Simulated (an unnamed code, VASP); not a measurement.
# Two plane-wave programs on HfMg3

```
CELL_PARAMETERS angstrom
-2.22635 2.22635 4.48462
2.22635 -2.22635 4.48462
2.22635 2.22635 -4.48462
ATOMIC_POSITIONS crystal
Hf 0.01248 0.01023 0.01838
Mg 0.76546 0.25149 0.52107
Mg 0.25095 0.76518 0.50919
Mg 0.49944 0.49035 0.99218
```

Change from the starting cell: atoms moved at random, drawn with an rms of 0.05 Å.

Alike in both runs: task single point; functional PBE; k mesh 8 × 8 × 8; occupations fermi-dirac, width 0.05 eV; no spin polarisation.

|  | VASP | unnamed code |
| --- | --- | --- |
| version | VASP 6.6.1 | unnamed code |
| potentials or method | VASP PAW PBE potentials, release 64 (Hf_pv, Mg) | unnamed-code PAW |
| plane-wave cutoff (eV) | 520 | 420 |
| valence electrons in the cell | 16 | 56 |

|  | VASP | unnamed code | unnamed code less VASP |
| --- | --- | --- | --- |
| gap on the k mesh at the Fermi level (eV) | none | none | - |
| pressure (GPa) | 0.0 | 0.1 | +0.12 |
| largest component of the traceless stress (GPa) | 1.15 | 1.13 | -0.023 |
| rms of the force components (eV/Å) | 0.168 | 0.168 | 0.0000 |

Atom by atom the forces differ by 0.000 eV/Å (rms over components). A gap of «none» marks a metal or a gap that the smearing closes. The two sets of potentials don't hold the same shells in valence.

Spin-orbit coupling is left out, which matters for the levels of Hf.

Time and hardware:

- unnamed code: 57 s of wall time on 2 threads of an Intel Xeon at 2.5 GHz (Skylake/Cascade Lake), started by `dft run input.yaml --threads 2 --pin off --max-ram 5120MiB --backend cpu --events-out ev --progress --plain --runs-dir out`.

Each run was timed once on a shared host, so it is rough. A run may also have computed things that aren't shown. The unnamed code was a development build.
